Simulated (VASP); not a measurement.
# NaCa3 (P1) in VASP: further runs, part 2 of 2

VASP 6.6.1.

## Step 4: Single point, r2SCAN

This run uses another cell than the first one, of 41.00 Å³/atom, 1.005 times its volume.

Input file POSCAR:

```
NaCa3
1.0
    0.0000000000      4.3445468686      4.3445468686
    4.3445468686      0.0000000000      4.3445468686
    4.3445468686      4.3445468686      0.0000000000
Na Ca
1 3
Direct
    0.0279500000      0.9899900000      0.9993900000
    0.2253600000      0.2475800000      0.2609300000
    0.7192600000      0.7536900000      0.7284800000
    0.4741200000      0.4967400000      0.5543000000
```

Input file INCAR.step1:

```
SYSTEM = NaCa3
PREC = Accurate ; ENCUT = 520
ISMEAR = 1 ; SIGMA = 0.1
LREAL = .False. ; LASPH = .True.
NELM = 80 ; NBANDS = 26
GGA = PE ; ALGO = Normal
EDIFF = 1E-4 ; LWAVE = .True.
LCHARG = .False.
```

Input file INCAR.step2:

```
SYSTEM = NaCa3
PREC = Accurate ; ENCUT = 520
EDIFF = 1E-6 ; ISMEAR = 1
SIGMA = 0.1 ; LREAL = .False.
LASPH = .True. ; NELM = 80
ALGO = Normal ; ISIF = 2
LWAVE = .False. ; LCHARG = .False.
METAGGA = R2SCAN ; LMIXTAU = .True.
NBANDS = 26 ; ISTART = 1
```

Input file KPOINTS:

```
Automatic mesh
0
Gamma
  3 3 3
  0 0 0
```

Potentials or basis: VASP PAW PBE potentials, release 64 (Na_pv, Ca_sv).

Started as:

```sh
$ cat potpaw_PBE.64/Na_pv/POTCAR potpaw_PBE.64/Ca_sv/POTCAR > POTCAR
$ cp INCAR.step1 INCAR
$ mpirun -np 1 vasp_std > vasp.out
$ cp INCAR.step2 INCAR
$ mpirun -np 1 vasp_std > vasp.out
```

OUTCAR:

```text
SYSTEM = NaCa3
   PREC = Accurate
   ENCUT = 520
   EDIFF = 1E-6
   ISMEAR = 1
   LREAL = .False.
   LASPH = .True.
   NELM = 80
   ISIF = 2
   METAGGA = R2SCAN
   ISTART = 1

 ion  position               nearest neighbor table
   1  0.028  0.990  0.999-
   2  0.225  0.248  0.261-
   3  0.719  0.754  0.728-
   4  0.474  0.497  0.554-

  LATTYP: Found a face centered cubic cell.
 ALAT       =     8.6890937372

  Lattice vectors:

 A1 = (   0.0000000000,   4.3445468686,   4.3445468686)
 A2 = (   4.3445468686,   0.0000000000,   4.3445468686)
 A3 = (   4.3445468686,   4.3445468686,   0.0000000000)

Analysis of symmetry for initial positions (statically):
=====================================================================
 Subroutine PRICEL returns:
 Original cell was already a primitive cell.

 Routine SETGRP: Setting up the symmetry group for a
 face centered cubic supercell.

 Subroutine GETGRP returns: Found  1 space group operations
 (whereof  1 operations were pure point group operations)
 out of a pool of 48 trial point group operations.

The static configuration has the point symmetry C_1 .

Analysis of symmetry for dynamics (positions and initial velocities):
=====================================================================
 Subroutine PRICEL returns:
 Original cell was already a primitive cell.

 Routine SETGRP: Setting up the symmetry group for a
 face centered cubic supercell.

 Subroutine GETGRP returns: Found  1 space group operations
 (whereof  1 operations were pure point group operations)
 out of a pool of 48 trial point group operations.

The dynamic configuration has the point symmetry C_1 .

 Subroutine INISYM returns: Found  1 space group operations
 (whereof  1 operations are pure point group operations),
 and found     1 'primitive' translations

----------------------------------------------------------------------------------------

                                     Primitive cell

  volume of cell :     164.0074

  direct lattice vectors                    reciprocal lattice vectors
     0.000000000  4.344546869  4.344546869    -0.115086801  0.115086801  0.115086801
     4.344546869  0.000000000  4.344546869     0.115086801 -0.115086801  0.115086801
     4.344546869  4.344546869  0.000000000     0.115086801  0.115086801 -0.115086801

  length of vectors
     6.144117104  6.144117104  6.144117104     0.199336186  0.199336186  0.199336186

  position of ions in fractional coordinates (direct lattice)
     0.027950000  0.989990000  0.999390000
     0.225360000  0.247580000  0.260930000
     0.719260000  0.753690000  0.728480000
     0.474120000  0.496740000  0.554300000

  ion indices of the primitive-cell ions
   primitive index   ion index
                 1           1
                 2           2
                 3           3
                 4           4

----------------------------------------------------------------------------------------

 KPOINTS: Automatic mesh

Automatic generation of k-mesh.
 Grid dimensions read from file:
 generate k-points for:    3    3    3

 Generating k-lattice:

  Cartesian coordinates                     Fractional coordinates (reciprocal lattice)
    -0.038362267  0.038362267  0.038362267     0.333333333  0.000000000  0.000000000
     0.038362267 -0.038362267  0.038362267     0.000000000  0.333333333  0.000000000
     0.038362267  0.038362267 -0.038362267     0.000000000  0.000000000  0.333333333

  Length of vectors
     0.066445395  0.066445395  0.066445395

  Shift w.r.t. Gamma in fractional coordinates (k-lattice)
     0.000000000  0.000000000  0.000000000

 Subroutine IBZKPT returns following result:
 ===========================================

 Found     14 irreducible k-points:

 Following reciprocal coordinates:
            Coordinates               Weight
  0.000000  0.000000  0.000000      1.000000
  0.333333  0.000000  0.000000      2.000000
  0.000000  0.333333  0.000000      2.000000
  0.000000  0.000000  0.333333      2.000000
  0.333333  0.333333  0.333333      2.000000
  0.333333  0.333333  0.000000      2.000000
  0.000000  0.333333  0.333333      2.000000
  0.333333  0.000000  0.333333      2.000000
 -0.333333  0.333333  0.000000      2.000000
  0.000000 -0.333333  0.333333      2.000000
  0.333333  0.000000 -0.333333      2.000000
  0.333333  0.333333 -0.333333      2.000000
 -0.333333  0.333333 -0.333333      2.000000
  0.333333 -0.333333 -0.333333      2.000000
   k-points           NKPTS =     14   k-points in BZ     NKDIM =     14   number of bands    NBANDS=     26
   number of dos      NEDOS =    301   number of ions     NIONS =      4
   total plane-waves  NPLWV = 110592
   dimension x,y,z NGX =    48 NGY =   48 NGZ =   48
   dimension x,y,z NGXF=    96 NGYF=   96 NGZF=   96
   ions per type =               1   3
   NGX,Y,Z   is equivalent  to a cutoff of  12.99, 12.99, 12.99 a.u.
   NGXF,Y,Z  is equivalent  to a cutoff of  25.98, 25.98, 25.98 a.u.
 SYSTEM =  NaCa3
   PREC   = accura    normal or accurate (medium, high low for compatibility)
   ISTART =      1    job   : 0-new  1-cont  2-samecut
   ICHARG =      0    charge: 1-file 2-atom 10-const
   ISPIN  =      1    spin polarized calculation?
   LNONCOLLINEAR =      F non collinear calculations
   LSORBIT =      F    spin-orbit coupling
   LASPH  =      T    aspherical Exc in radial PAW
   ENCUT  =  520.0 eV  38.22 Ry    6.18 a.u.  11.42 11.42 11.42*2*pi/ulx,y,z
   NELM   =     80;   NELMIN=  2; NELMDL=  0     # of ELM steps
   EDIFF  = 0.1E-05   stopping-criterion for ELM
   LREAL  =      F    real-space projection
   EDIFFG = 0.1E-04   stopping-criterion for IOM
   NSW    =      0    number of steps for IOM
   IBRION =     -1    ionic relax: 0-MD 1-quasi-New 2-CG
   NFREE  =      0    steps in history (QN), initial steepest desc. (CG)
   ISIF   =      2    stress and relaxation
   ISYM   =      2    0-nonsym 1-usesym 2-fastsym
   POTIM  = 0.5000    time-step for ionic-motion
   TEBEG  =    0.0;   TEEND  =   0.0 temperature during run
   PSTRESS=    0.0 pullay stress
   NELECT =      37.0000    total number of electrons
   NUPDOWN=      -1.0000    fix difference up-down
   EMIN   =  10.00;   EMAX   =-10.00  energy-range for DOS
   EFERMI =   0.00;   METHOD = LEGACY
   ISMEAR =     1;   SIGMA  =   0.10  broadening in eV -4-tet -1-fermi 0-gaus
   EFERMI_NEDOS =   21; number of points for ismear=-14 and -15
   IALGO  =     38    algorithm
   IMIX   =      4    mixing-type and parameters
     AMIX     =   0.40;   BMIX     =  1.00
     AMIX_MAG =   1.60;   BMIX_MAG =  1.00
  volume/ion in A,a.u.               =      41.00       276.69
  Fermi-wavevector in a.u.,A,eV,Ry     =   0.996600  1.883301 13.513466  0.993212
  Thomas-Fermi vector in A             =   2.128699
   LORBIT       =      0    0 simple, 1 ext, 2 COOP (PROOUT), +10 PAW based schemes
   METAGGA = R2SCAN    functional components
   LHFCALC =     F    Hartree Fock is set to
   AEXX    =    0.0000 exact exchange contribution
   IVDW    =     0    specifies the selected vdW correction
   LEPSILON=     F    determine dielectric tensor
   LRPA    =     F    only Hartree local field effects (RPA)
 non-spin polarized calculation
 Methfessel and Paxton  Order N= 1 SIGMA  =   0.10
  energy-cutoff  :      520.00
  volume of cell :      164.01
 maximum number of plane-waves:      4477
 NGX is ok and might be reduce to    48
   NGX = 23   NGY = 23   NGZ = 23

 number of electron      36.9999998 magnetization

 Free energy of the ion-electron system (eV)
  ---------------------------------------------------
  ext. energy  EPLUGINS =         0.00000000
  ---------------------------------------------------
  free energy    TOTEN  =       -23.84706323 eV

  energy without entropy =      -23.83659991  energy(sigma->0) =      -23.84357546

 E-fermi :   1.7258     XC(G=0):  -7.9375

 val. band max:        1.5799350573   @ k =  -0.3333   0.3333  -0.3333
 cond. band min:       1.7442375472   @ k =   0.3333   0.0000   0.3333
 fundamental gap:      0.1643024899
 Fermi energy:         1.7257672149

 k-point     1 :       0.0000    0.0000    0.0000
  band No.  band energies     occupation
      1     -42.3178      2.00000
      2     -42.3114      2.00000
      3     -42.1975      2.00000
      4     -23.7397      2.00000
      5     -23.7339      2.00000
      6     -23.7308      2.00000
[... 395 lines left out ...]
     25       3.8230      0.00000
     26       4.0348      0.00000

------------------------ aborting loop because EDIFF is reached ----------------------------------------

  FORCE on cell =-STRESS in cart. coord.  units (eV):
  Direction    XX          YY          ZZ          XY          YZ          ZX
  --------------------------------------------------------------------------------------
  -------------------------------------------------------------------------------------
  Total        0.7791839      0.4344298      0.9593411      0.2526714      0.1637873      0.2981855
  in kB        7.6117954      4.2439157      9.3717391      2.4683303      1.6000268      2.9129546
  external PRESSURE =       7.0758167 kB  Pullay stress =       0.0000000 kB

 VOLUME and BASIS-vectors are now :
 -----------------------------------------------------------------------------
  energy-cutoff  :      520.00
  volume of cell :      164.01
      direct lattice vectors                 reciprocal lattice vectors
     0.000000000  4.344546869  4.344546869    -0.115086801  0.115086801  0.115086801
     4.344546869  0.000000000  4.344546869     0.115086801 -0.115086801  0.115086801
     4.344546869  4.344546869  0.000000000     0.115086801  0.115086801 -0.115086801

 POSITION                                       TOTAL-FORCE (eV/Angst)
 -----------------------------------------------------------------------------------
      8.64295      4.46333      4.42249         0.076129     -0.282698     -0.212924
      2.20925      2.11271      2.05471         0.172803      0.256114      0.020052
      6.43936      6.28977      6.39930         0.351513      0.655575      0.295728
      4.56629      4.46802      4.21795        -0.600446     -0.628991     -0.102856
 -----------------------------------------------------------------------------------
    total drift:                               -0.003416     -0.009848      0.004753

  FREE ENERGIE OF THE ION-ELECTRON SYSTEM (eV)
  ---------------------------------------------------
  free  energy   TOTEN  =       -23.8470632343 eV

  energy  without entropy=      -23.8365999140  energy(sigma->0) =      -23.84357546
```

Run time: 2.2 min. Hardware: 1 thread of Intel Xeon 6975P-C (Granite Rapids), shared host; peak memory 0.36 GiB.

What came out:

| Item | Value |
| --- | --- |
| Free energy | -23.8471 eV |
| Pressure | 0.7 GPa |
| Largest force | 0.876 eV/Å |

Forces on the atoms (eV/Å):
```
Na   0.076 -0.283 -0.213
Ca   0.173  0.256  0.020
Ca   0.352  0.656  0.296
Ca  -0.600 -0.629 -0.103
```

Stress tensor (GPa, compression positive):
```
0.76 0.25 0.29
0.25 0.42 0.16
0.29 0.16 0.94
```

Caveat: the k points lie up to 0.42 Å⁻¹ apart; the PAW data sets were made with another functional, which shifts forces and pressure a little.
